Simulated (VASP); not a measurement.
# SrSi2Pd2 (I4/mmm) in VASP: single point with r2SCAN

Aim: the single point of SrSi2Pd2 with r2SCAN.

Everything below comes from runs of VASP 6.6.1. Logs are shortened: lines on timing, memory, paths and dates and some standing lists are left out, and cuts for length are marked.

## Step 1: The cell of the first run

The structure is tetragonal, space group I4/mmm (No. 139). Conventional cell: a = 4.271 Å, b = 4.271 Å, c = 9.788 Å, α = 90.00°, β = 90.00°, γ = 90.00°. Si (site symmetry 4mm) has 1 Si at 2.45 Å and 4 Pd at 2.46 Å and 4 Sr at 3.26 Å within 3.3 Å. Sr (site symmetry 4/mmm) has 8 Pd at 3.25 Å and 10 Si at 3.26 to 3.67 Å and 4 Sr at 4.27 Å within 4.3 Å. Within 3.3 Å of Pd (site symmetry -4m2) lie 4 Si at 2.46 Å and 4 Pd at 3.02 Å and 4 Sr at 3.25 Å.

## Step 2: Single point, r2SCAN

POSCAR

```
SrSi2Pd2
1.0
    0.0000000000      4.2714300000      0.0000000000
    4.2714300000      0.0000000000      0.0000000000
    2.1357150000      2.1357150000     -4.8938100000
Si Sr Pd
2 1 2
Direct
    0.3750000000      0.3750000000      0.2500000000
    0.6250000000      0.6250000000      0.7500000000
    0.0000000000      0.0000000000      0.0000000000
    0.7500000000      0.2500000000      0.5000000000
    0.2500000000      0.7500000000      0.5000000000
```

INCAR.step1

```
SYSTEM = SrSi2Pd2
  ALGO = Normal
  EDIFF = 1E-4
  ENCUT = 520
  GGA = PE
  ISMEAR = -1
  LASPH = .True.
  LCHARG = .False.
  LREAL = .False.
  LWAVE = .True.
  NBANDS = 27
  NELM = 100
  PREC = Accurate
  SIGMA = 0.1
```

INCAR.step2

```
SYSTEM = SrSi2Pd2
  ALGO = Normal
  EDIFF = 1E-6
  ENCUT = 520
  ISIF = 2
  ISMEAR = -1
  ISTART = 1
  LASPH = .True.
  LCHARG = .False.
  LMIXTAU = .True.
  LREAL = .False.
  LWAVE = .False.
  METAGGA = R2SCAN
  NBANDS = 27
  NELM = 100
  PREC = Accurate
  SIGMA = 0.1
```

KPOINTS

```
k-points
0
Gamma
  9 9 9
  0 0 0
```

Potentials or basis: VASP PAW PBE potentials, release 64 (Si, Sr_sv, Pd).

Started as:

```sh
cat potpaw_PBE.64/Si/POTCAR potpaw_PBE.64/Sr_sv/POTCAR potpaw_PBE.64/Pd/POTCAR > POTCAR
cp INCAR.step1 INCAR
mpirun -np 1 vasp_std > vasp.out
cp INCAR.step2 INCAR
mpirun -np 1 vasp_std > vasp.out
```

OUTCAR:

```text
SYSTEM = SrSi2Pd2
   EDIFF = 1E-6
   ENCUT = 520
   ISIF = 2
   ISMEAR = -1
   ISTART = 1
   LASPH = .True.
   LREAL = .False.
   METAGGA = R2SCAN
   NELM = 100
   PREC = Accurate

 ion  position               nearest neighbor table
   1  0.375  0.375  0.250-   2 2.45   5 2.46   4 2.46   5 2.46   4 2.46   3 3.26   3 3.26   3 3.26
                             3 3.26   3 3.67
   2  0.625  0.625  0.750-   1 2.45   4 2.46   5 2.46   4 2.46   5 2.46   3 3.26   3 3.26   3 3.26
                             3 3.26   3 3.67
   3  0.000  0.000  0.000-   4 3.25   5 3.25   4 3.25   5 3.25   4 3.25   5 3.25   4 3.25   5 3.25
                             2 3.26   2 3.26   1 3.26   1 3.26   2 3.26   1 3.26   2 3.26   1 3.26
   4  0.750  0.250  0.500-   1 2.46   1 2.46   2 2.46   2 2.46   5 3.02   5 3.02   5 3.02   5 3.02
                             3 3.25   3 3.25   3 3.25   3 3.25
   5  0.250  0.750  0.500-   1 2.46   1 2.46   2 2.46   2 2.46   4 3.02   4 3.02   4 3.02   4 3.02
                             3 3.25   3 3.25   3 3.25   3 3.25

  LATTYP: Found a body centered tetragonal cell.
 ALAT       =     4.2714300000
 C/A-ratio  =     2.2914152872

  Lattice vectors:

 A1 = (  -2.1357150000,   2.1357150000,   4.8938100000)
 A2 = (   2.1357150000,  -2.1357150000,   4.8938100000)
 A3 = (   2.1357150000,   2.1357150000,  -4.8938100000)

Analysis of symmetry for initial positions (statically):
=====================================================================
 Subroutine PRICEL returns:
 Original cell was already a primitive cell.

 Routine SETGRP: Setting up the symmetry group for a
 body centered tetragonal supercell.

 Subroutine GETGRP returns: Found 16 space group operations
 (whereof 16 operations were pure point group operations)
 out of a pool of 16 trial point group operations.

The static configuration has the point symmetry D_4h.

Analysis of symmetry for dynamics (positions and initial velocities):
=====================================================================
 Subroutine PRICEL returns:
 Original cell was already a primitive cell.

 Routine SETGRP: Setting up the symmetry group for a
 body centered tetragonal supercell.

 Subroutine GETGRP returns: Found 16 space group operations
 (whereof 16 operations were pure point group operations)
 out of a pool of 16 trial point group operations.

The dynamic configuration has the point symmetry D_4h.

 Subroutine INISYM returns: Found 16 space group operations
 (whereof 16 operations are pure point group operations),
 and found     1 'primitive' translations

----------------------------------------------------------------------------------------

                                     Primitive cell

  volume of cell :      89.2881

  direct lattice vectors                    reciprocal lattice vectors
     0.000000000  4.271430000  0.000000000     0.000000000  0.234113634  0.102169884
     4.271430000  0.000000000  0.000000000     0.234113634  0.000000000  0.102169884
     2.135715000  2.135715000 -4.893810000     0.000000000  0.000000000 -0.204339768

  length of vectors
     4.271430000  4.271430000  5.750820241     0.255436644  0.255436644  0.204339768

  position of ions in fractional coordinates (direct lattice)
     0.375000000  0.375000000  0.250000000
     0.625000000  0.625000000  0.750000000
     0.000000000  0.000000000  0.000000000
     0.750000000  0.250000000  0.500000000
     0.250000000  0.750000000  0.500000000

  ion indices of the primitive-cell ions
   primitive index   ion index
                 1           1
                 2           2
                 3           3
                 4           4
                 5           5

----------------------------------------------------------------------------------------

 KPOINTS: k-points

Automatic generation of k-mesh.
 Grid dimensions read from file:
 generate k-points for:    9    9    9

 Generating k-lattice:

  Cartesian coordinates                     Fractional coordinates (reciprocal lattice)
     0.000000000  0.026012626  0.011352209     0.111111111  0.000000000 -0.000000000
     0.026012626  0.000000000  0.011352209     0.000000000  0.111111111 -0.000000000
     0.000000000  0.000000000 -0.022704419     0.000000000  0.000000000  0.111111111

  Length of vectors
     0.028381849  0.028381849  0.022704419

  Shift w.r.t. Gamma in fractional coordinates (k-lattice)
     0.000000000  0.000000000  0.000000000

 Subroutine IBZKPT returns following result:
 ===========================================

 Found     75 irreducible k-points:

 Following reciprocal coordinates:
            Coordinates               Weight
  0.000000  0.000000  0.000000      1.000000
  0.111111  0.000000 -0.000000      8.000000
  0.222222  0.000000 -0.000000      8.000000
  0.333333  0.000000 -0.000000      8.000000
  0.444444  0.000000 -0.000000      8.000000
  0.111111  0.111111 -0.000000      8.000000
[... 16 lines left out ...]
 -0.333333  0.333333  0.000000      4.000000
  0.444444  0.444444 -0.000000      8.000000
 [... further k-points ...]
   k-points           NKPTS =     75   k-points in BZ     NKDIM =     75   number of bands    NBANDS=     27
   number of dos      NEDOS =    301   number of ions     NIONS =      5
   total plane-waves  NPLWV =  49152
   dimension x,y,z NGX =    32 NGY =   32 NGZ =   48
   dimension x,y,z NGXF=    64 NGYF=   64 NGZF=   96
   ions per type =               2   1   2
   NGX,Y,Z   is equivalent  to a cutoff of  12.45, 12.45, 13.88 a.u.
   NGXF,Y,Z  is equivalent  to a cutoff of  24.91, 24.91, 27.75 a.u.
 SYSTEM =  SrSi2Pd2
   PREC   = accura    normal or accurate (medium, high low for compatibility)
   ISTART =      1    job   : 0-new  1-cont  2-samecut
   ICHARG =      0    charge: 1-file 2-atom 10-const
   ISPIN  =      1    spin polarized calculation?
   LNONCOLLINEAR =      F non collinear calculations
   LSORBIT =      F    spin-orbit coupling
   LASPH  =      T    aspherical Exc in radial PAW
   ENCUT  =  520.0 eV  38.22 Ry    6.18 a.u.   7.94  7.94 10.69*2*pi/ulx,y,z
   NELM   =    100;   NELMIN=  2; NELMDL=  0     # of ELM steps
   EDIFF  = 0.1E-05   stopping-criterion for ELM
   LREAL  =      F    real-space projection
   EDIFFG = 0.1E-04   stopping-criterion for IOM
   NSW    =      0    number of steps for IOM
   IBRION =     -1    ionic relax: 0-MD 1-quasi-New 2-CG
   NFREE  =      0    steps in history (QN), initial steepest desc. (CG)
   ISIF   =      2    stress and relaxation
   ISYM   =      2    0-nonsym 1-usesym 2-fastsym
   POTIM  = 0.5000    time-step for ionic-motion
   TEBEG  =    0.0;   TEEND  =   0.0 temperature during run
   PSTRESS=    0.0 pullay stress
   NELECT =      38.0000    total number of electrons
   NUPDOWN=      -1.0000    fix difference up-down
   EMIN   =  10.00;   EMAX   =-10.00  energy-range for DOS
   EFERMI =   0.00;   METHOD = LEGACY
   ISMEAR =    -1;   SIGMA  =   0.10  broadening in eV -4-tet -1-fermi 0-gaus
   EFERMI_NEDOS =   21; number of points for ismear=-14 and -15
   IALGO  =     38    algorithm
   IMIX   =      4    mixing-type and parameters
     AMIX     =   0.40;   BMIX     =  1.00
     AMIX_MAG =   1.60;   BMIX_MAG =  1.00
  volume/ion in A,a.u.               =      17.86       120.51
  Fermi-wavevector in a.u.,A,eV,Ry     =   1.231416  2.327039 20.631676  1.516385
  Thomas-Fermi vector in A             =   2.366226
   LORBIT       =      0    0 simple, 1 ext, 2 COOP (PROOUT), +10 PAW based schemes
   METAGGA = R2SCAN    functional components
   LHFCALC =     F    Hartree Fock is set to
   AEXX    =    0.0000 exact exchange contribution
   IVDW    =     0    specifies the selected vdW correction
   LEPSILON=     F    determine dielectric tensor
   LRPA    =     F    only Hartree local field effects (RPA)
 non-spin polarized calculation
  energy-cutoff  :      520.00
  volume of cell :       89.29
 maximum number of plane-waves:      2420
   NGX = 15   NGY = 15   NGZ = 21

 number of electron      38.0000007 magnetization

 Free energy of the ion-electron system (eV)
  ---------------------------------------------------
  ext. energy  EPLUGINS =         0.00000000
  ---------------------------------------------------
  free energy    TOTEN  =       -82.38711893 eV

  energy without entropy =      -82.29659715  energy(sigma->0) =      -82.34185804

 E-fermi :   7.5774     XC(G=0): -11.8857

 val. band max:        7.5739695970   @ k =  -0.2222   0.1111   0.0000
 cond. band min:       7.5786992014   @ k =  -0.3333   0.1111   0.0000
 fundamental gap:      0.0047296045
 Fermi energy:         7.5774302129

 k-point     1 :       0.0000    0.0000    0.0000
  band No.  band energies     occupation
      1     -28.3545      2.00000
      2      -9.8992      2.00000
      3      -9.8354      2.00000
      4      -9.8354      2.00000
      5      -3.2752      2.00000
      6      -0.3817      2.00000
[... 19 lines left out ...]
     26      13.3034      0.00000
     27      13.6774      0.00000

 k-point     2 :       0.1111    0.0000   -0.0000
  band No.  band energies     occupation
      1     -28.3537      2.00000
      2      -9.8995      2.00000
      3      -9.8590      2.00000
      4      -9.8326      2.00000
      5      -3.1519      2.00000
      6      -0.3882      2.00000
[... 19 lines left out ...]
     26      13.3145      0.00000
     27      13.7798      0.00000

 k-point     3 :       0.2222    0.0000   -0.0000
  band No.  band energies     occupation
      1     -28.3516      2.00000
      2      -9.9195      2.00000
      3      -9.8971      2.00000
      4      -9.8254      2.00000
      5      -2.8159      2.00000
      6      -0.4179      2.00000
[... 19 lines left out ...]
     26      13.8786      0.00000
     27      14.1272      0.00000

 k-point     4 :       0.3333    0.0000   -0.0000
  band No.  band energies     occupation
      1     -28.3493      2.00000
      2      -9.9821      2.00000
      3      -9.8973      2.00000
      4      -9.8171      2.00000
      5      -2.3692      2.00000
      6      -0.4996      2.00000
[... 19 lines left out ...]
     26      14.1998      0.00000
     27      14.6486      0.00000

 k-point     5 :       0.4444    0.0000   -0.0000
  band No.  band energies     occupation
      1     -28.3478      2.00000
      2     -10.0221      2.00000
      3      -9.8966      2.00000
      4      -9.8118      2.00000
      5      -2.0043      2.00000
      6      -0.6183      2.00000
[... 19 lines left out ...]
     26      13.7464      0.00000
     27      15.0765      0.00000

 k-point     6 :       0.1111    0.1111   -0.0000
  band No.  band energies     occupation
      1     -28.3528      2.00000
      2      -9.9028      2.00000
      3      -9.8606      2.00000
      4      -9.8494      2.00000
      5      -3.0000      2.00000
      6      -0.4545      2.00000
[... 444 lines left out ...]
      1     -28.3432      2.00000
      2      -9.9761      2.00000
      3      -9.9287      2.00000
      4      -9.8835      2.00000
      5      -1.9199      2.00000
      6      -0.2183      2.00000
[... 19 lines left out ...]
     26      14.0639      0.00000
     27      14.5464      0.00000

 k-point    22 :      -0.4444    0.3333   -0.0000
  band No.  band energies     occupation
      1     -28.3433      2.00000
      2      -9.9792      2.00000
      3      -9.9270      2.00000
      4      -9.8800      2.00000
      5      -1.9917      2.00000
      6      -0.0351      2.00000
[... 19 lines left out ...]
     26      14.3041      0.00000
     27      14.3325      0.00000

 k-point    23 :      -0.3333    0.3333    0.0000
  band No.  band energies     occupation
      1     -28.3447      2.00000
      2      -9.9580      2.00000
      3      -9.9259      2.00000
      4      -9.8810      2.00000
      5      -2.1330      2.00000
      6      -0.0046      2.00000
[... 19 lines left out ...]
     26      13.8183      0.00000
     27      13.9976      0.00000

 k-point    24 :       0.4444    0.4444   -0.0000
  band No.  band energies     occupation
      1     -28.3419      2.00000
      2      -9.9704      2.00000
      3      -9.9550      2.00000
      4      -9.8778      2.00000
      5      -1.9339      2.00000
      6      -0.0009      2.00000
[... 19 lines left out ...]
     26      14.2581      0.00000
     27      14.4115      0.00000

 [... further k-points ...]
[... 5 lines left out ...]
  --------------------------------------------------------------------------------------
  -------------------------------------------------------------------------------------
  Total        2.1812303      2.1812303      2.6975738      0.0000000      0.0000000      0.0000000
  in kB       39.1397828     39.1397828     48.4049994      0.0000000      0.0000000      0.0000000
  external PRESSURE =      42.2281883 kB  Pullay stress =       0.0000000 kB

 VOLUME and BASIS-vectors are now :
 -----------------------------------------------------------------------------
  energy-cutoff  :      520.00
  volume of cell :       89.29
      direct lattice vectors                 reciprocal lattice vectors
     0.000000000  4.271430000  0.000000000     0.000000000  0.234113634  0.102169884
     4.271430000  0.000000000  0.000000000     0.234113634  0.000000000  0.102169884
     2.135715000  2.135715000 -4.893810000     0.000000000  0.000000000 -0.204339768

 POSITION                                       TOTAL-FORCE (eV/Angst)
 -----------------------------------------------------------------------------------
      2.13571      2.13571     -1.22345         0.000000      0.000000      0.029118
      4.27143      4.27143     -3.67036        -0.000000     -0.000000     -0.029118
      0.00000      0.00000      0.00000        -0.000000     -0.000000      0.000000
      2.13571      4.27143     -2.44691         0.000000      0.000000      0.000000
      4.27143      2.13571     -2.44691         0.000000     -0.000000      0.000000
 -----------------------------------------------------------------------------------
    total drift:                                0.000000     -0.000000     -0.000000

  FREE ENERGIE OF THE ION-ELECTRON SYSTEM (eV)
  ---------------------------------------------------
  free  energy   TOTEN  =       -82.3871189343 eV

  energy  without entropy=      -82.2965971510  energy(sigma->0) =      -82.34185804
```

Wall time 17 min (1 thread of Oxide Virtual Turin-like, shared host); peak memory 0.32 GiB.

What came out:

```
Free energy            : -82.3871 eV
Pressure               : 4.2 GPa
Largest force          : 0.029 eV/Å
Band gap on the k mesh : zero (bands 19 and 20 overlap by 1.99 eV)
```

Forces in eV/Å, atoms in the order of the input:
```
Si   0.000  0.000  0.029
Si   0.000  0.000 -0.029
Sr   0.000  0.000  0.000
Pd   0.000  0.000  0.000
Pd   0.000  0.000  0.000
```

Caveat: the PAW data sets were made with another functional, which shifts forces and pressure a little.
